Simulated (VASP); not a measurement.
# CsZn4As3 (P4/mmm) in VASP: a series of runs

Runs on CsZn4As3. Level: r2SCAN. Tasks: single point.

Program: VASP 6.6.1. These are calculated values, not measurements. Logs are shortened: lines on timing, memory, paths and dates and some standing lists are left out, and cuts for length are marked.

### Step 1. The cell of the first run

The structure is tetragonal, space group P4/mmm (No. 123). Conventional cell: a = 4.090 Å, b = 4.090 Å, c = 10.468 Å, α = 90.00°, β = 90.00°, γ = 90.00°. Cs (site symmetry 4/mmm) has 8 As at 3.65 Å and 4 Cs at 4.09 Å and 8 Zn at 4.14 Å within 4.8 Å. Zn (site symmetry 2mm) has 4 As at 2.46 to 2.61 Å and 5 Zn at 2.89 to 3.26 Å within 3.3 Å. As (site symmetry 4mm) has 4 Zn at 2.46 Å within 3.3 Å. As (site symmetry 4/mmm) has 8 Zn at 2.61 Å within 3.4 Å.

### Step 2. Single point, r2SCAN

POSCAR reads:

```
CsZn4As3
1.0
    4.0903651400      0.0000000000      0.0000000000
    0.0000000000      4.0903651400      0.0000000000
    0.0000000000      0.0000000000     10.4684581200
Cs Zn As
1 4 3
Direct
    0.0000000000      0.0000000000      0.5000000000
    0.0000000000      0.5000000000      0.1556529391
    0.5000000000      0.0000000000      0.1556529391
    0.0000000000      0.5000000000      0.8443470609
    0.5000000000      0.0000000000      0.8443470609
    0.5000000000      0.5000000000      0.2869650333
    0.5000000000      0.5000000000      0.7130349667
    0.0000000000      0.0000000000      0.0000000000
```

INCAR.step1 reads:

```
ALGO     = Normal         # electronic algorithm
EDIFF    = 1E-4           # SCF threshold, eV
ENCUT    = 520            # plane-wave cutoff, eV
GGA      = PE             # functional
ISMEAR   = -1             # smearing method
LASPH    = T              # aspherical terms in the spheres
LCHARG   = F              # write CHGCAR
LREAL    = F              # projectors in reciprocal space
LWAVE    = T              # write WAVECAR
NBANDS   = 46             # bands
NELM     = 80             # most SCF steps
PREC     = Accurate       # precision mode
SIGMA    = 0.1            # smearing width, eV
```

INCAR.step2 reads:

```
ALGO     = Normal         # electronic algorithm
EDIFF    = 1E-6           # SCF threshold, eV
ENCUT    = 520            # plane-wave cutoff, eV
ISIF     = 2              # what is computed and relaxed
ISMEAR   = -1             # smearing method
ISTART   = 1            
LASPH    = T              # aspherical terms in the spheres
LCHARG   = F              # write CHGCAR
LMIXTAU  = T            
LREAL    = F              # projectors in reciprocal space
LWAVE    = F              # write WAVECAR
METAGGA  = R2SCAN         # meta-GGA
NBANDS   = 46             # bands
NELM     = 80             # most SCF steps
PREC     = Accurate       # precision mode
SIGMA    = 0.1            # smearing width, eV
```

KPOINTS reads:

```
k-points
0
Gamma
  8 8 3
```

Potentials or basis: VASP PAW PBE potentials, release 64 (Cs_sv, Zn, As).

The run is started by

```sh
> cat potpaw_PBE.64/Cs_sv/POTCAR potpaw_PBE.64/Zn/POTCAR potpaw_PBE.64/As/POTCAR > POTCAR
> cp INCAR.step1 INCAR
> mpirun -np 1 vasp_std > vasp.out
> cp INCAR.step2 INCAR
> mpirun -np 1 vasp_std > vasp.out
```

OUTCAR:

```text
EDIFF = 1E-6
   ENCUT = 520
   ISIF = 2
   ISMEAR = -1
   ISTART = 1
   LASPH = T
   LREAL = F
   METAGGA = R2SCAN
   NELM = 80
   PREC = Accurate

 ion  position               nearest neighbor table
   1  0.000  0.000  0.500-
   2  0.000  0.500  0.156-   6 2.46   6 2.46   8 2.61   8 2.61   3 2.89   3 2.89   3 2.89   3 2.89

   3  0.500  0.000  0.156-   6 2.46   6 2.46   8 2.61   8 2.61   2 2.89   2 2.89   2 2.89   2 2.89

   4  0.000  0.500  0.844-   7 2.46   7 2.46   8 2.61   8 2.61   5 2.89   5 2.89   5 2.89   5 2.89

   5  0.500  0.000  0.844-   7 2.46   7 2.46   8 2.61   8 2.61   4 2.89   4 2.89   4 2.89   4 2.89

   6  0.500  0.500  0.287-   2 2.46   3 2.46   3 2.46   2 2.46
   7  0.500  0.500  0.713-   4 2.46   5 2.46   5 2.46   4 2.46
   8  0.000  0.000  0.000-   2 2.61   3 2.61   4 2.61   5 2.61   2 2.61   4 2.61   3 2.61   5 2.61

  LATTYP: Found a simple tetragonal cell.
 ALAT       =     4.0903651400
 C/A-ratio  =     2.5592967282

  Lattice vectors:

 A1 = (   4.0903651400,   0.0000000000,   0.0000000000)
 A2 = (   0.0000000000,   4.0903651400,   0.0000000000)
 A3 = (   0.0000000000,   0.0000000000,  10.4684581200)

Analysis of symmetry for initial positions (statically):
=====================================================================
 Subroutine PRICEL returns:
 Original cell was already a primitive cell.

 Routine SETGRP: Setting up the symmetry group for a
 simple tetragonal supercell.

 Subroutine GETGRP returns: Found 16 space group operations
 (whereof 16 operations were pure point group operations)
 out of a pool of 16 trial point group operations.

The static configuration has the point symmetry D_4h.

Analysis of symmetry for dynamics (positions and initial velocities):
=====================================================================
 Subroutine PRICEL returns:
 Original cell was already a primitive cell.

 Routine SETGRP: Setting up the symmetry group for a
 simple tetragonal supercell.

 Subroutine GETGRP returns: Found 16 space group operations
 (whereof 16 operations were pure point group operations)
 out of a pool of 16 trial point group operations.

The dynamic configuration has the point symmetry D_4h.

 Subroutine INISYM returns: Found 16 space group operations
 (whereof 16 operations are pure point group operations),
 and found     1 'primitive' translations

----------------------------------------------------------------------------------------

                                     Primitive cell

  volume of cell :     175.1487

  direct lattice vectors                    reciprocal lattice vectors
     4.090365140  0.000000000  0.000000000     0.244476952  0.000000000  0.000000000
     0.000000000  4.090365140  0.000000000     0.000000000  0.244476952  0.000000000
     0.000000000  0.000000000 10.468458120     0.000000000  0.000000000  0.095525051

  length of vectors
     4.090365140  4.090365140 10.468458120     0.244476952  0.244476952  0.095525051

  position of ions in fractional coordinates (direct lattice)
     0.000000000  0.000000000  0.500000000
     0.000000000  0.500000000  0.155652939
     0.500000000  0.000000000  0.155652939
     0.000000000  0.500000000  0.844347061
     0.500000000  0.000000000  0.844347061
     0.500000000  0.500000000  0.286965033
     0.500000000  0.500000000  0.713034967
     0.000000000  0.000000000  0.000000000

  ion indices of the primitive-cell ions
   primitive index   ion index
                 1           1
                 2           2
                 3           3
                 4           4
                 5           5
                 6           6
                 7           7
                 8           8

----------------------------------------------------------------------------------------

 KPOINTS: k-points

Automatic generation of k-mesh.
 Grid dimensions read from file:
 generate k-points for:    8    8    3

 Generating k-lattice:

  Cartesian coordinates                     Fractional coordinates (reciprocal lattice)
     0.030559619  0.000000000  0.000000000     0.125000000  0.000000000  0.000000000
     0.000000000  0.030559619  0.000000000     0.000000000  0.125000000  0.000000000
     0.000000000  0.000000000  0.031841684     0.000000000  0.000000000  0.333333333

  Length of vectors
     0.030559619  0.030559619  0.031841684

  Shift w.r.t. Gamma in fractional coordinates (k-lattice)
     0.000000000  0.000000000  0.000000000

 Subroutine IBZKPT returns following result:
 ===========================================

 Found     30 irreducible k-points:

 Following reciprocal coordinates:
            Coordinates               Weight
  0.000000  0.000000  0.000000      1.000000
  0.125000  0.000000  0.000000      4.000000
  0.250000  0.000000  0.000000      4.000000
  0.375000  0.000000  0.000000      4.000000
  0.500000  0.000000  0.000000      2.000000
  0.125000  0.125000  0.000000      4.000000
[... 16 lines left out ...]
  0.375000  0.125000  0.333333     16.000000
  0.500000  0.125000  0.333333      8.000000
 [... further k-points ...]
   k-points           NKPTS =     30   k-points in BZ     NKDIM =     30   number of bands    NBANDS=     46
   number of dos      NEDOS =    301   number of ions     NIONS =      8
   total plane-waves  NPLWV =  72000
   dimension x,y,z NGX =    30 NGY =   30 NGZ =   80
   dimension x,y,z NGXF=    60 NGYF=   60 NGZF=  160
   ions per type =               1   4   3
   NGX,Y,Z   is equivalent  to a cutoff of  12.19, 12.19, 12.70 a.u.
   NGXF,Y,Z  is equivalent  to a cutoff of  24.39, 24.39, 25.41 a.u.
 SYSTEM =  unknown system
   PREC   = accura    normal or accurate (medium, high low for compatibility)
   ISTART =      1    job   : 0-new  1-cont  2-samecut
   ICHARG =      0    charge: 1-file 2-atom 10-const
   ISPIN  =      1    spin polarized calculation?
   LNONCOLLINEAR =      F non collinear calculations
   LSORBIT =      F    spin-orbit coupling
   LASPH  =      T    aspherical Exc in radial PAW
   ENCUT  =  520.0 eV  38.22 Ry    6.18 a.u.   7.61  7.61 19.46*2*pi/ulx,y,z
   NELM   =     80;   NELMIN=  2; NELMDL=  0     # of ELM steps
   EDIFF  = 0.1E-05   stopping-criterion for ELM
   LREAL  =      F    real-space projection
   EDIFFG = 0.1E-04   stopping-criterion for IOM
   NSW    =      0    number of steps for IOM
   IBRION =     -1    ionic relax: 0-MD 1-quasi-New 2-CG
   NFREE  =      0    steps in history (QN), initial steepest desc. (CG)
   ISIF   =      2    stress and relaxation
   ISYM   =      2    0-nonsym 1-usesym 2-fastsym
   POTIM  = 0.5000    time-step for ionic-motion
   TEBEG  =    0.0;   TEEND  =   0.0 temperature during run
   PSTRESS=    0.0 pullay stress
   NELECT =      72.0000    total number of electrons
   NUPDOWN=      -1.0000    fix difference up-down
   EMIN   =  10.00;   EMAX   =-10.00  energy-range for DOS
   EFERMI =   0.00;   METHOD = LEGACY
   ISMEAR =    -1;   SIGMA  =   0.10  broadening in eV -4-tet -1-fermi 0-gaus
   EFERMI_NEDOS =   21; number of points for ismear=-14 and -15
   IALGO  =     38    algorithm
   IMIX   =      4    mixing-type and parameters
     AMIX     =   0.40;   BMIX     =  1.00
     AMIX_MAG =   1.60;   BMIX_MAG =  1.00
  volume/ion in A,a.u.               =      21.89       147.75
  Fermi-wavevector in a.u.,A,eV,Ry     =   1.217260  2.300288 20.160052  1.481722
  Thomas-Fermi vector in A             =   2.352586
   LORBIT       =      0    0 simple, 1 ext, 2 COOP (PROOUT), +10 PAW based schemes
   METAGGA = R2SCAN    functional components
   LHFCALC =     F    Hartree Fock is set to
   AEXX    =    0.0000 exact exchange contribution
   IVDW    =     0    specifies the selected vdW correction
   LEPSILON=     F    determine dielectric tensor
   LRPA    =     F    only Hartree local field effects (RPA)
 non-spin polarized calculation
  energy-cutoff  :      520.00
  volume of cell :      175.15
 maximum number of plane-waves:      4747
   NGX = 15   NGY = 15   NGZ = 39

 number of electron      71.9999980 magnetization

 Free energy of the ion-electron system (eV)
  ---------------------------------------------------
  ext. energy  EPLUGINS =         0.00000000
  ---------------------------------------------------
  free energy    TOTEN  =      -107.88132750 eV

  energy without entropy =     -107.87479197  energy(sigma->0) =     -107.87805974

 E-fermi :   3.4730     XC(G=0): -10.4404

 val. band max:        3.2451569870   @ k =   0.0000   0.0000   0.0000
 cond. band min:       3.5361617437   @ k =   0.0000   0.0000   0.0000
 fundamental gap:      0.2910047567
 Fermi energy:         3.4729667717

 k-point     1 :       0.0000    0.0000    0.0000
  band No.  band energies     occupation
      1     -19.6728      2.00000
      2      -9.9404      2.00000
      3      -9.0570      2.00000
      4      -8.3046      2.00000
      5      -6.0834      2.00000
      6      -5.7778      2.00000
[... 38 lines left out ...]
     45       7.7544      0.00000
     46       8.2620      0.00000

 k-point     2 :       0.1250    0.0000    0.0000
  band No.  band energies     occupation
      1     -19.6602      2.00000
      2      -9.8488      2.00000
      3      -8.9732      2.00000
      4      -8.3093      2.00000
      5      -6.0801      2.00000
      6      -5.9221      2.00000
[... 38 lines left out ...]
     45       7.8916      0.00000
     46       8.3978      0.00000

 k-point     3 :       0.2500    0.0000    0.0000
  band No.  band energies     occupation
      1     -19.6295      2.00000
      2      -9.5958      2.00000
      3      -8.7485      2.00000
      4      -8.3514      2.00000
      5      -6.2077      2.00000
      6      -6.1013      2.00000
[... 38 lines left out ...]
     45       8.2583      0.00000
     46       8.7615      0.00000

 k-point     4 :       0.3750    0.0000    0.0000
  band No.  band energies     occupation
      1     -19.5984      2.00000
      2      -9.2589      2.00000
      3      -8.4792      2.00000
      4      -8.4749      2.00000
      5      -6.4267      2.00000
      6      -6.1812      2.00000
[... 920 lines left out ...]
     45       8.3358      0.00000
     46       8.6092      0.00000

 k-point    23 :       0.3750    0.1250    0.3333
  band No.  band energies     occupation
      1     -19.5866      2.00000
      2      -9.1785      2.00000
      3      -8.5175      2.00000
      4      -8.3115      2.00000
      5      -6.4211      2.00000
      6      -6.1568      2.00000
[... 38 lines left out ...]
     45       8.7632      0.00000
     46       9.0033      0.00000

 k-point    24 :       0.5000    0.1250    0.3333
  band No.  band energies     occupation
      1     -19.5737      2.00000
      2      -8.9832      2.00000
      3      -8.4967      2.00000
      4      -8.3143      2.00000
      5      -6.4873      2.00000
      6      -6.1998      2.00000
[... 38 lines left out ...]
     45       8.8704      0.00000
     46       9.1347      0.00000

 [... further k-points ...]

------------------------ aborting loop because EDIFF is reached ----------------------------------------

  FORCE on cell =-STRESS in cart. coord.  units (eV):
  Direction    XX          YY          ZZ          XY          YZ          ZX
  --------------------------------------------------------------------------------------
  -------------------------------------------------------------------------------------
  Total        3.6614375      3.6614375      2.6898989      0.0000000      0.0000000     -0.0000000
  in kB       33.4930989     33.4930989     24.6059230      0.0000000      0.0000000     -0.0000000
  external PRESSURE =      30.5307069 kB  Pullay stress =       0.0000000 kB

 VOLUME and BASIS-vectors are now :
 -----------------------------------------------------------------------------
  energy-cutoff  :      520.00
  volume of cell :      175.15
      direct lattice vectors                 reciprocal lattice vectors
     4.090365140  0.000000000  0.000000000     0.244476952  0.000000000  0.000000000
     0.000000000  4.090365140  0.000000000     0.000000000  0.244476952  0.000000000
     0.000000000  0.000000000 10.468458120     0.000000000  0.000000000  0.095525051

 POSITION                                       TOTAL-FORCE (eV/Angst)
 -----------------------------------------------------------------------------------
      0.00000      0.00000      5.23423         0.000000     -0.000000      0.000000
      0.00000      2.04518      1.62945        -0.000000     -0.000000     -0.018388
      2.04518      0.00000      1.62945        -0.000000      0.000000     -0.018388
      0.00000      2.04518      8.83901        -0.000000     -0.000000      0.018388
      2.04518      0.00000      8.83901         0.000000      0.000000      0.018388
      2.04518      2.04518      3.00408         0.000000      0.000000      0.028782
      2.04518      2.04518      7.46438         0.000000      0.000000     -0.028782
      0.00000      0.00000      0.00000         0.000000     -0.000000      0.000000
 -----------------------------------------------------------------------------------
    total drift:                                0.000000     -0.000000     -0.000000

  FREE ENERGIE OF THE ION-ELECTRON SYSTEM (eV)
  ---------------------------------------------------
  free  energy   TOTEN  =      -107.8813275045 eV

  energy  without entropy=     -107.8747919715  energy(sigma->0) =     -107.87805974
```

Wall time 7.1 min (1 thread of AMD EPYC 9R45 (Zen 5), shared host); peak memory 0.38 GiB.

Results:

| Property | Result |
| --- | --- |
| Free energy | -107.8813 eV |
| Pressure | 3.1 GPa |
| Largest force | 0.029 eV/Å |
| Band gap on the k mesh | 0.29 eV |

Forces in eV/Å, atoms in the order of the input:
```
Cs   0.000  0.000  0.000
Zn   0.000  0.000 -0.018
Zn   0.000  0.000 -0.018
Zn   0.000  0.000  0.018
Zn   0.000  0.000  0.018
As   0.000  0.000  0.029
As   0.000  0.000 -0.029
As   0.000  0.000  0.000
```

Levels at points of the mesh, in eV from the valence-band top:
| k point | band 34 | band 35 | band 36 | band 37 | band 38 | band 39 |
| --- | --- | --- | --- | --- | --- | --- |
| (0.00, 0.00, 0.00) | -0.23 | 0.00 | 0.00 | 0.29 | 1.27 | 1.82 |
| (0.50, 0.00, 0.00) | -1.21 | -0.97 | -0.74 | 1.22 | 1.75 | 2.86 |
| (0.50, 0.50, 0.00) | -2.96 | -2.96 | -2.16 | 0.81 | 1.23 | 1.23 |

Caveat: the cell stands under pressure; semilocal functionals underestimate gaps, and a narrow one can read as zero; the PAW data sets were made with another functional, which shifts forces and pressure a little; spin-orbit coupling is left out, which moves the levels of the heavy elements. A k mesh can miss the band edges.

(Continued in part 2 of 2.)
